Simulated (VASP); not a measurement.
## SrCo2P2: cell size against the level of theory

How close do the usual functionals, with and without dispersion, come to the cell of SrCo2P2? The levels: LDA, PBEsol, r2SCAN, r2SCAN + rVV10, AM05, optB86b-vdW, r2SCAN + D4 and SCAN. The start is a cell from a database of measured crystal structures.

Method: LDA, DFT+U (Co d 4 eV), spin-polarised from a ferromagnetic start; plane waves and PAW (Sr_sv, Co, P), in the first sound run; inputs show where later runs differ, in VASP 6.6.1.

### Step 1. Starting point

It takes space group I4/mmm (No. 139, tetragonal). Conventional cell: a = 3.794 Å, b = 3.794 Å, c = 11.610 Å, α = 90.00°, β = 90.00°, γ = 90.00°. Nearest to Sr lie 8 P at 3.18 Å and 8 Co at 3.47 Å. Nearest to Co lie 4 P at 2.24 Å and 4 Co at 2.68 Å and 4 Sr at 3.47 Å. Nearest to P lie 4 Co at 2.24 Å and 4 Sr at 3.18 Å. Farther neighbours are not listed.

### Step 2. Magnetic order: ferromagnetic

The properties of a magnet depend on its order, so a few collinear patterns are compared first on the cell as listed, beginning with all moments parallel. LDA, the lowest rung, knows the local density alone. A Hubbard U penalises fractional filling of the localised shell, which semilocal functionals favour.

INCAR

```
SYSTEM = SrCo2P2
PREC = Accurate
ENCUT = 400
EDIFF = 1E-06
NELM = 100
ISMEAR = -1
SIGMA = 0.05
LREAL = .FALSE.
ALGO = Normal
GGA = CA
NBANDS = 30
ISPIN = 2
MAGMOM = 0 2 2 0 0
LDAU = .TRUE.
LDAUTYPE = 2
LDAUL = -1 2 -1
LDAUU = 0 4 0
LDAUJ = 0 0 0
LDAUPRINT = 1
LASPH = .TRUE.
LMAXMIX = 4
LORBIT = 11
LWAVE = .FALSE.
LCHARG = .FALSE.
KPAR = 8
ISIF = 2
```

POSCAR

```
SrCo2P2
1.0
    0.0000000000     -3.7940000000      0.0000000000
   -3.7940000000      0.0000000000      0.0000000000
    1.8970000000     -1.8970000000     -5.8050000000
Sr Co P
1 2 2
Direct
    0.0000000000      0.0000000000      0.0000000000
    0.7500000000      0.7500000000      0.5000000000
    0.2500000000      0.2500000000      0.5000000000
    0.3525000000      0.6475000000      0.2950000000
    0.6475000000      0.3525000000      0.7050000000
```

KPOINTS

```
Automatic mesh
0
Gamma
6 6 6
0 0 0
```

PAW data sets: Sr_sv, Co and P (PBE family, release 64).

The run is started by

```console
$ mpirun -np 8 vasp_std
```

Output:

```text
[banner, memory and clock lines left out]
running    8 mpi-ranks, on    1 nodes
 distrk:  each k-point on    1 cores,    8 groups
 distr:  one band on    1 cores,    1 groups

 POSCAR found type information on POSCAR SrCoP
 POSCAR found :  3 types and       5 ions
|                                                                             |
|           W    W    AA    RRRRR   N    N  II  N    N   GGGG   !!!           |
|           W    W   A  A   R    R  NN   N  II  NN   N  G    G  !!!           |
|           W    W  A    A  R    R  N N  N  II  N N  N  G       !!!           |
|           W WW W  AAAAAA  RRRRR   N  N N  II  N  N N  G  GGG   !            |
|           WW  WW  A    A  R   R   N   NN  II  N   NN  G    G                |
|           W    W  A    A  R    R  N    N  II  N    N   GGGG   !!!           |
|                                                                             |
|     For optimal performance we recommend to set                             |
|       NCORE = 2 up to number-of-cores-per-socket                            |
|     NCORE specifies how many cores store one orbital (NPAR=cpu/NCORE).      |
|     This setting can greatly improve the performance of VASP for DFT.       |
|     The default, NCORE=1 might be grossly inefficient on modern             |
|     multi-core architectures or massively parallel machines. Do your        |
|     Unfortunately you need to use the default for GW and RPA                |
|     calculations (for HF NCORE is supported but not extensively tested      |
|     yet).                                                                   |
|                                                                             |

|                                                                             |
|               ----> ADVICE to this user running VASP <----                  |
|                                                                             |
|     You enforced a specific xc type in the INCAR file but a different       |
|     [... a line on the potential file left out ...]
|     I HOPE YOU KNOW WHAT YOU ARE DOING!                                     |
|                                                                             |

 LDA part: xc-table for (Slater(with rela. corr.)+CA(PZ))
 , standard interpolation
 POSCAR, INCAR and KPOINTS ok, starting setup
 FFT: planning ... GRIDC
 FFT: planning ... GRID_SOFT
 FFT: planning ... GRID
 WAVECAR not read
 entering main loop
       N       E                     dE             d eps       ncg     rms          rms(c)
DAV:   1     0.242835614580E+03    0.24284E+03   -0.14379E+04  3600   0.110E+03
DAV:   2    -0.107901807502E+02   -0.25363E+03   -0.24028E+03  3756   0.277E+02
DAV:   3    -0.296588280138E+02   -0.18869E+02   -0.18360E+02  4314   0.875E+01
DAV:   4    -0.304285887026E+02   -0.76976E+00   -0.76539E+00  5840   0.158E+01
DAV:   5    -0.304456471232E+02   -0.17058E-01   -0.17049E-01  4776   0.194E+00    0.293E+01
DAV:   6    -0.369614582475E+02   -0.65158E+01   -0.54049E+01  4270   0.104E+02    0.315E+01
DAV:   7    -0.275699499965E+02    0.93915E+01   -0.31880E+01  4532   0.800E+01    0.100E+01
DAV:   8    -0.279248731458E+02   -0.35492E+00   -0.30041E+00  5216   0.107E+01    0.710E+00
DAV:   9    -0.278982816859E+02    0.26591E-01   -0.35635E-01  5178   0.542E+00    0.351E+00
DAV:  10    -0.279026887591E+02   -0.44071E-02   -0.62141E-02  5688   0.199E+00    0.169E+00
DAV:  11    -0.279116235358E+02   -0.89348E-02   -0.21266E-02  5826   0.142E+00    0.574E-01
DAV:  12    -0.279134661340E+02   -0.18426E-02   -0.64784E-03  5108   0.769E-01    0.205E-01
DAV:  13    -0.279138657160E+02   -0.39958E-03   -0.10691E-03  5122   0.235E-01    0.106E-01
DAV:  14    -0.279140317647E+02   -0.16605E-03   -0.24527E-04  5322   0.117E-01    0.517E-02
DAV:  15    -0.279141067553E+02   -0.74991E-04   -0.86660E-05  4980   0.646E-02    0.255E-02
DAV:  16    -0.279141309520E+02   -0.24197E-04   -0.21617E-05  5016   0.322E-02    0.147E-02
DAV:  17    -0.279141398723E+02   -0.89204E-05   -0.96915E-06  4214   0.212E-02    0.689E-03
DAV:  18    -0.279141421090E+02   -0.22367E-05   -0.36033E-06  2946   0.143E-02    0.322E-03
DAV:  19    -0.279141423044E+02   -0.19533E-06   -0.10100E-06  2394   0.700E-03
   1 F= -.27914142E+02 E0= -.27904384E+02  d E =-.195163E-01  mag=     1.1039
```

Elapsed: 29 s, on 8 MPI ranks of Intel Xeon Platinum 8259CL at 2.50GHz (Skylake/Cascade Lake), shared host; peak memory 1.9 GiB.

The logs omit lines about the potential files and the build; timing stands in the text.

Parts of OUTCAR (step 2):

```text
ion  position               nearest neighbor table
   1  0.000  0.000  0.000-   5 3.18   4 3.18   4 3.18   5 3.18   5 3.18   4 3.18   4 3.18   5 3.18
                             2 3.47   2 3.47   3 3.47   2 3.47   3 3.47   3 3.47   3 3.47   2 3.47
   2  0.750  0.750  0.500-   4 2.24   5 2.24   4 2.24   5 2.24   3 2.68   3 2.68   3 2.68   3 2.68
                             1 3.47   1 3.47   1 3.47   1 3.47
   3  0.250  0.250  0.500-   4 2.24   5 2.24   4 2.24   5 2.24   2 2.68   2 2.68   2 2.68   2 2.68
                             1 3.47   1 3.47   1 3.47   1 3.47
   4  0.352  0.648  0.295-   3 2.24   2 2.24   3 2.24   2 2.24   1 3.18   1 3.18   1 3.18   1 3.18

  LATTYP: Found a body centered tetragonal cell.
 ALAT       =     3.7940000000
 C/A-ratio  =     3.0600948867

 Subroutine GETGRP returns: Found 16 space group operations
 (whereof 16 operations were pure point group operations)

The static configuration has the point symmetry D_4h.

 Found     30 irreducible k-points:

   k-points           NKPTS =     30   k-points in BZ     NKDIM =     30   number of bands    NBANDS=     30

   dimension x,y,z NGX =    28 NGY =   28 NGZ =   42
   dimension x,y,z NGXF=    56 NGYF=   56 NGZF=   84

   ENCUT  =  400.0 eV  29.40 Ry    5.42 a.u.   6.19  6.19 10.43*2*pi/ulx,y,z

   NELECT =      38.0000    total number of electrons

 k-points in reciprocal lattice and weights: Automatic mesh
   0.00000000  0.00000000  0.00000000       0.005
   0.16666667  0.00000000  0.00000000       0.037
   0.33333333  0.00000000 -0.00000000       0.037
   0.50000000  0.00000000 -0.00000000       0.019
   0.16666667  0.16666667  0.00000000       0.019
   0.33333333  0.16666667 -0.00000000       0.074
   0.50000000  0.16666667 -0.00000000       0.074
  -0.33333333  0.16666667  0.00000000       0.074
  -0.16666667  0.16666667 -0.00000000       0.037
[...]
-0.16666667  0.16666667  0.33333333       0.019
   0.00000000  0.00000000  0.50000000       0.005

atom =   2  type =  2  l = 2

 onsite density matrix

spin component  1

  0.8738 -0.0000  0.0000  0.0000  0.0000
 -0.0000  0.8058 -0.0000  0.0000 -0.0000
  0.0000 -0.0000  0.8342 -0.0000 -0.0000
  0.0000  0.0000 -0.0000  0.8058 -0.0000
  0.0000 -0.0000 -0.0000 -0.0000  0.8187

spin component  2

  0.4522  0.0000 -0.0000 -0.0000 -0.0000
  0.0000  0.7821 -0.0000  0.0000  0.0000
 -0.0000 -0.0000  0.7308  0.0000 -0.0000
 -0.0000  0.0000  0.0000  0.7821  0.0000
 -0.0000  0.0000 -0.0000  0.0000  0.7862

 occupancies and eigenvectors

  o =  0.4522  v =  0.0000  0.0000  0.0000  0.0000  0.0000  1.0000  0.0000  0.0000  0.0000  0.0000      0.0000  0.0000  0.0000  0.0000  0.0000  0.0000  0.0000  0.0000  0.0000  0.0000
  o =  0.7308  v =  0.0000  0.0000  0.0000  0.0000  0.0000  0.0000  0.0000 -1.0000  0.0000 -0.0000      0.0000  0.0000  0.0000  0.0000  0.0000  0.0000  0.0000  0.0000  0.0000  0.0000
  o =  0.7821  v =  0.0000  0.0000  0.0000  0.0000  0.0000  0.0000 -0.5252  0.0000  0.8510 -0.0000      0.0000  0.0000  0.0000  0.0000  0.0000  0.0000  0.0000  0.0000  0.0000  0.0000
  o =  0.7821  v =  0.0000  0.0000  0.0000  0.0000  0.0000  0.0000  0.8510  0.0000  0.5252 -0.0000      0.0000  0.0000  0.0000  0.0000  0.0000  0.0000  0.0000  0.0000  0.0000  0.0000
  o =  0.7862  v =  0.0000  0.0000  0.0000  0.0000  0.0000  0.0000 -0.0000 -0.0000  0.0000  1.0000      0.0000  0.0000  0.0000  0.0000  0.0000  0.0000  0.0000  0.0000  0.0000  0.0000
  o =  0.8058  v =  0.0000 -0.9974  0.0000  0.0726  0.0000  0.0000  0.0000  0.0000  0.0000  0.0000      0.0000  0.0000  0.0000  0.0000  0.0000  0.0000  0.0000  0.0000  0.0000  0.0000
  o =  0.8058  v =  0.0000  0.0726  0.0000  0.9974 -0.0000  0.0000  0.0000  0.0000  0.0000  0.0000      0.0000  0.0000  0.0000  0.0000  0.0000  0.0000  0.0000  0.0000  0.0000  0.0000
  o =  0.8187  v =  0.0000  0.0000  0.0000  0.0000  1.0000  0.0000  0.0000  0.0000  0.0000  0.0000      0.0000  0.0000  0.0000  0.0000  0.0000  0.0000  0.0000  0.0000  0.0000  0.0000
  o =  0.8342  v =  0.0000 -0.0000 -1.0000  0.0000  0.0000  0.0000  0.0000  0.0000  0.0000  0.0000      0.0000  0.0000  0.0000  0.0000  0.0000  0.0000  0.0000  0.0000  0.0000  0.0000
  o =  0.8738  v =  1.0000  0.0000  0.0000  0.0000  0.0000  0.0000  0.0000  0.0000  0.0000  0.0000      0.0000  0.0000  0.0000  0.0000  0.0000  0.0000  0.0000  0.0000  0.0000  0.0000

atom =   3  type =  2  l = 2

 onsite density matrix

spin component  1

  0.8738 -0.0000  0.0000  0.0000 -0.0000
 -0.0000  0.8058 -0.0000  0.0000  0.0000
  0.0000 -0.0000  0.8342 -0.0000  0.0000
  0.0000  0.0000 -0.0000  0.8058 -0.0000
 -0.0000  0.0000  0.0000 -0.0000  0.8187

spin component  2

  0.4522  0.0000 -0.0000 -0.0000  0.0000
  0.0000  0.7821 -0.0000  0.0000 -0.0000
 -0.0000 -0.0000  0.7308  0.0000  0.0000
 -0.0000  0.0000  0.0000  0.7821  0.0000
  0.0000 -0.0000  0.0000  0.0000  0.7862

 occupancies and eigenvectors

  o =  0.4522  v =  0.0000  0.0000  0.0000  0.0000  0.0000  1.0000  0.0000  0.0000  0.0000  0.0000      0.0000  0.0000  0.0000  0.0000  0.0000  0.0000  0.0000  0.0000  0.0000  0.0000
  o =  0.7308  v =  0.0000  0.0000  0.0000  0.0000  0.0000  0.0000  0.0000  1.0000 -0.0000  0.0000      0.0000  0.0000  0.0000  0.0000  0.0000  0.0000  0.0000  0.0000  0.0000  0.0000
  o =  0.7821  v =  0.0000  0.0000  0.0000  0.0000  0.0000  0.0000  0.8192 -0.0000 -0.5735 -0.0000      0.0000  0.0000  0.0000  0.0000  0.0000  0.0000  0.0000  0.0000  0.0000  0.0000
  o =  0.7821  v =  0.0000  0.0000  0.0000  0.0000  0.0000  0.0000 -0.5735  0.0000 -0.8192 -0.0000      0.0000  0.0000  0.0000  0.0000  0.0000  0.0000  0.0000  0.0000  0.0000  0.0000
  o =  0.7862  v =  0.0000  0.0000  0.0000  0.0000  0.0000  0.0000 -0.0000  0.0000  0.0000 -1.0000      0.0000  0.0000  0.0000  0.0000  0.0000  0.0000  0.0000  0.0000  0.0000  0.0000
  o =  0.8058  v =  0.0000 -0.4039  0.0000 -0.9148  0.0000  0.0000  0.0000  0.0000  0.0000  0.0000      0.0000  0.0000  0.0000  0.0000  0.0000  0.0000  0.0000  0.0000  0.0000  0.0000
  o =  0.8058  v =  0.0000 -0.9148  0.0000  0.4039 -0.0000  0.0000  0.0000  0.0000  0.0000  0.0000      0.0000  0.0000  0.0000  0.0000  0.0000  0.0000  0.0000  0.0000  0.0000  0.0000
  o =  0.8187  v =  0.0000  0.0000  0.0000 -0.0000 -1.0000  0.0000  0.0000  0.0000  0.0000  0.0000      0.0000  0.0000  0.0000  0.0000  0.0000  0.0000  0.0000  0.0000  0.0000  0.0000
  o =  0.8342  v =  0.0000 -0.0000 -1.0000 -0.0000 -0.0000  0.0000  0.0000  0.0000  0.0000  0.0000      0.0000  0.0000  0.0000  0.0000  0.0000  0.0000  0.0000  0.0000  0.0000  0.0000
  o =  0.8738  v =  1.0000  0.0000  0.0000  0.0000  0.0000  0.0000  0.0000  0.0000  0.0000  0.0000      0.0000  0.0000  0.0000  0.0000  0.0000  0.0000  0.0000  0.0000  0.0000  0.0000

 average (electrostatic) potential at core
       1 -34.0730       2 -80.3145       3 -80.3145       4 -81.7112       5 -81.7112

 E-fermi :   6.5543

 spin component 1
 k-point     1 :       0.0000    0.0000    0.0000
  band No.  band energies     occupation
    ...
     15       4.8456      1.00000
     16       5.1198      1.00000
     17       5.3080      1.00000
     18       5.7805      1.00000
     19       5.7805      1.00000
     20       7.4490      0.00000
     21       8.7031      0.00000
     22       8.7031      0.00000
     23       9.5535      0.00000
     24      10.0888      0.00000
    ...

 k-point     2 :       0.1667    0.0000    0.0000
  band No.  band energies     occupation
    ...
     15       4.9135      1.00000
     16       4.9802      1.00000
     17       5.0044      1.00000
     18       5.3844      1.00000
     19       6.2255      0.99861
     20       6.9105      0.00081
     21       8.3469      0.00000
     22       8.8355      0.00000
     23       9.1450      0.00000
     24      10.8303      0.00000
    ...

 k-point     3 :       0.3333    0.0000   -0.0000
  band No.  band energies     occupation
    ...
     15       4.5113      1.00000
     16       4.5968      1.00000
     17       4.8318      1.00000
     18       5.1239      1.00000
     19       6.4531      0.88335
     20       6.9410      0.00044
     21       7.9207      0.00000
     22       8.1981      0.00000
     23       9.7412      0.00000
     24      10.6194      0.00000
    ...

 k-point     4 :       0.5000    0.0000   -0.0000
  band No.  band energies     occupation
    ...
     14       3.9495      1.00000
     15       4.2909      1.00000
     16       4.3203      1.00000
     17       4.7328      1.00000
     18       4.9787      1.00000
     19       7.0314      0.00007
     20       7.1480      0.00001
     21       7.2678      0.00000
     22       8.0841      0.00000
     23       9.5526      0.00000
    ...

 k-point     5 :       0.1667    0.1667    0.0000
  band No.  band energies     occupation
    ...
     15       4.8682      1.00000
     16       4.8817      1.00000
     17       4.9463      1.00000
     18       5.3262      1.00000
     19       5.9861      0.99999
     20       6.8398      0.00330
     21       7.3752      0.00000
     22       8.9450      0.00000
     23       9.8982      0.00000
     24      10.7452      0.00000
    ...

 k-point     6 :       0.3333    0.1667   -0.0000
  band No.  band energies     occupation
    ...
     16       4.6957      1.00000
     17       4.8272      1.00000
     18       4.9564      1.00000
     19       6.3037      0.99339
     20       6.3938      0.96121
     21       7.2067      0.00000
     22       8.1780      0.00000
     23      10.0842      0.00000
     24      10.8783      0.00000
     25      11.3388      0.00000
    ...

  Total       -5.8361969     -5.8361969     -7.2021049      0.0000000      0.0000000      0.0000000
  in kB     -111.9034922   -111.9034922   -138.0934721      0.0000000      0.0000000      0.0000000
  external PRESSURE =    -120.6334855 kB  Pullay stress =       0.0000000 kB

  energy-cutoff  :      400.00
  volume of cell :       83.56
      direct lattice vectors                 reciprocal lattice vectors
     0.000000000 -3.794000000  0.000000000     0.000000000 -0.263574064  0.086132644
    -3.794000000  0.000000000  0.000000000    -0.263574064  0.000000000 -0.086132644
     1.897000000 -1.897000000 -5.805000000     0.000000000  0.000000000 -0.172265289

 POSITION                                       TOTAL-FORCE (eV/Angst)
 -----------------------------------------------------------------------------------
      0.00000      0.00000      0.00000         0.000000      0.000000      0.000000
     -1.89700     -3.79400     -2.90250        -0.000000     -0.000000      0.000000
      0.00000     -1.89700     -2.90250        -0.000000      0.000000     -0.000000
     -1.89700     -1.89700     -1.71248         0.000000     -0.000000     -1.850793
      0.00000     -3.79400     -4.09252        -0.000000      0.000000      1.850793
 -----------------------------------------------------------------------------------
    total drift:                               -0.000000     -0.000000     -0.000000

  FREE ENERGIE OF THE ION-ELECTRON SYSTEM (eV)
  ---------------------------------------------------
  free  energy   TOTEN  =       -27.9141423044 eV

  energy  without entropy=      -27.8946260346  energy(sigma->0) =      -27.90438417

 total charge
# of ion       s       p       d       tot
------------------------------------------
    1        2.006   5.717   0.254   7.977
    2        0.429   0.522   7.633   8.584
    3        0.429   0.522   7.633   8.584
    4        1.025   1.431   0.000   2.457
    5        1.025   1.431   0.000   2.457
--------------------------------------------------
tot          4.915   9.623  15.521  30.059

 magnetization (x)
# of ion       s       p       d       tot
------------------------------------------
    1        0.001   0.001   0.004   0.006
    2        0.005  -0.013   0.606   0.597
    3        0.005  -0.013   0.606   0.597
    4        0.000  -0.014   0.000  -0.014
    5        0.000  -0.014   0.000  -0.014
--------------------------------------------------
tot          0.011  -0.053   1.215   1.173

[... 6 further parts left out ...]
```

The k-mesh is coarse for a metal. A U on the itinerant d states of such a compound is hard to justify; it moves the bands at the Fermi level and favours large moments. The PAW data sets were made with PBE, though LDA sets exist; this is a small mismatch. At this level the cell is under a tension of 12.1 GPa, so at these settings it is away from equilibrium.

This step gave:

```yaml
scf_cycles: 19
electrons: 38
bands: 30
irreducible_k_points: 30
symmetry_operations: 16
free_energy_toten: -27.91 eV
energy_at_zero_smearing: -27.90 eV
fermi_energy: 6.554 eV
pressure: -12.06 GPa
moment_of_the_cell_from_the_last_line_of_the_log: 1.104 μB
metallic: yes
```

Spin moment in the PAW sphere by atom:

```tsv
atom	spin moment in the PAW sphere (μB)
Sr1	0.006
Co2	0.597
Co3	0.597
P4	-0.014
P5	-0.014
```

Force by atom:

```tsv
atom	x (eV/Å)	y (eV/Å)	z (eV/Å)	size
Sr1	0.00	0.00	0.00	0.00
Co2	0.00	0.00	0.00	0.00
Co3	0.00	0.00	0.00	0.00
P4	0.00	0.00	-1.85	1.85
P5	0.00	0.00	1.85	1.85
```

The run ends ferromagnetic with a largest moment of 0.60 μB, and the mesh shows no gap.

(Continued in part 2 of 9.)

[Lines on the potential files, build, host, timing and source positions are cut from VASP's logs without a mark.]

[Logs are printed without paths, hosts, clocks, repeated set-up lines and the standing remarks that a program may print on its own settings, such as how far it seeks lower states.]

[Hosts, paths, dates, database ids (printed as entryN), source tags and the programs' standing remarks are cut or masked in the printed files.]

[A measured line is paired with the nearest computed mode of its activity, which favours agreement.]

[In band tables of VASP the shares of atoms and orbitals are scaled to a sum of 1 inside the atoms' spheres.]
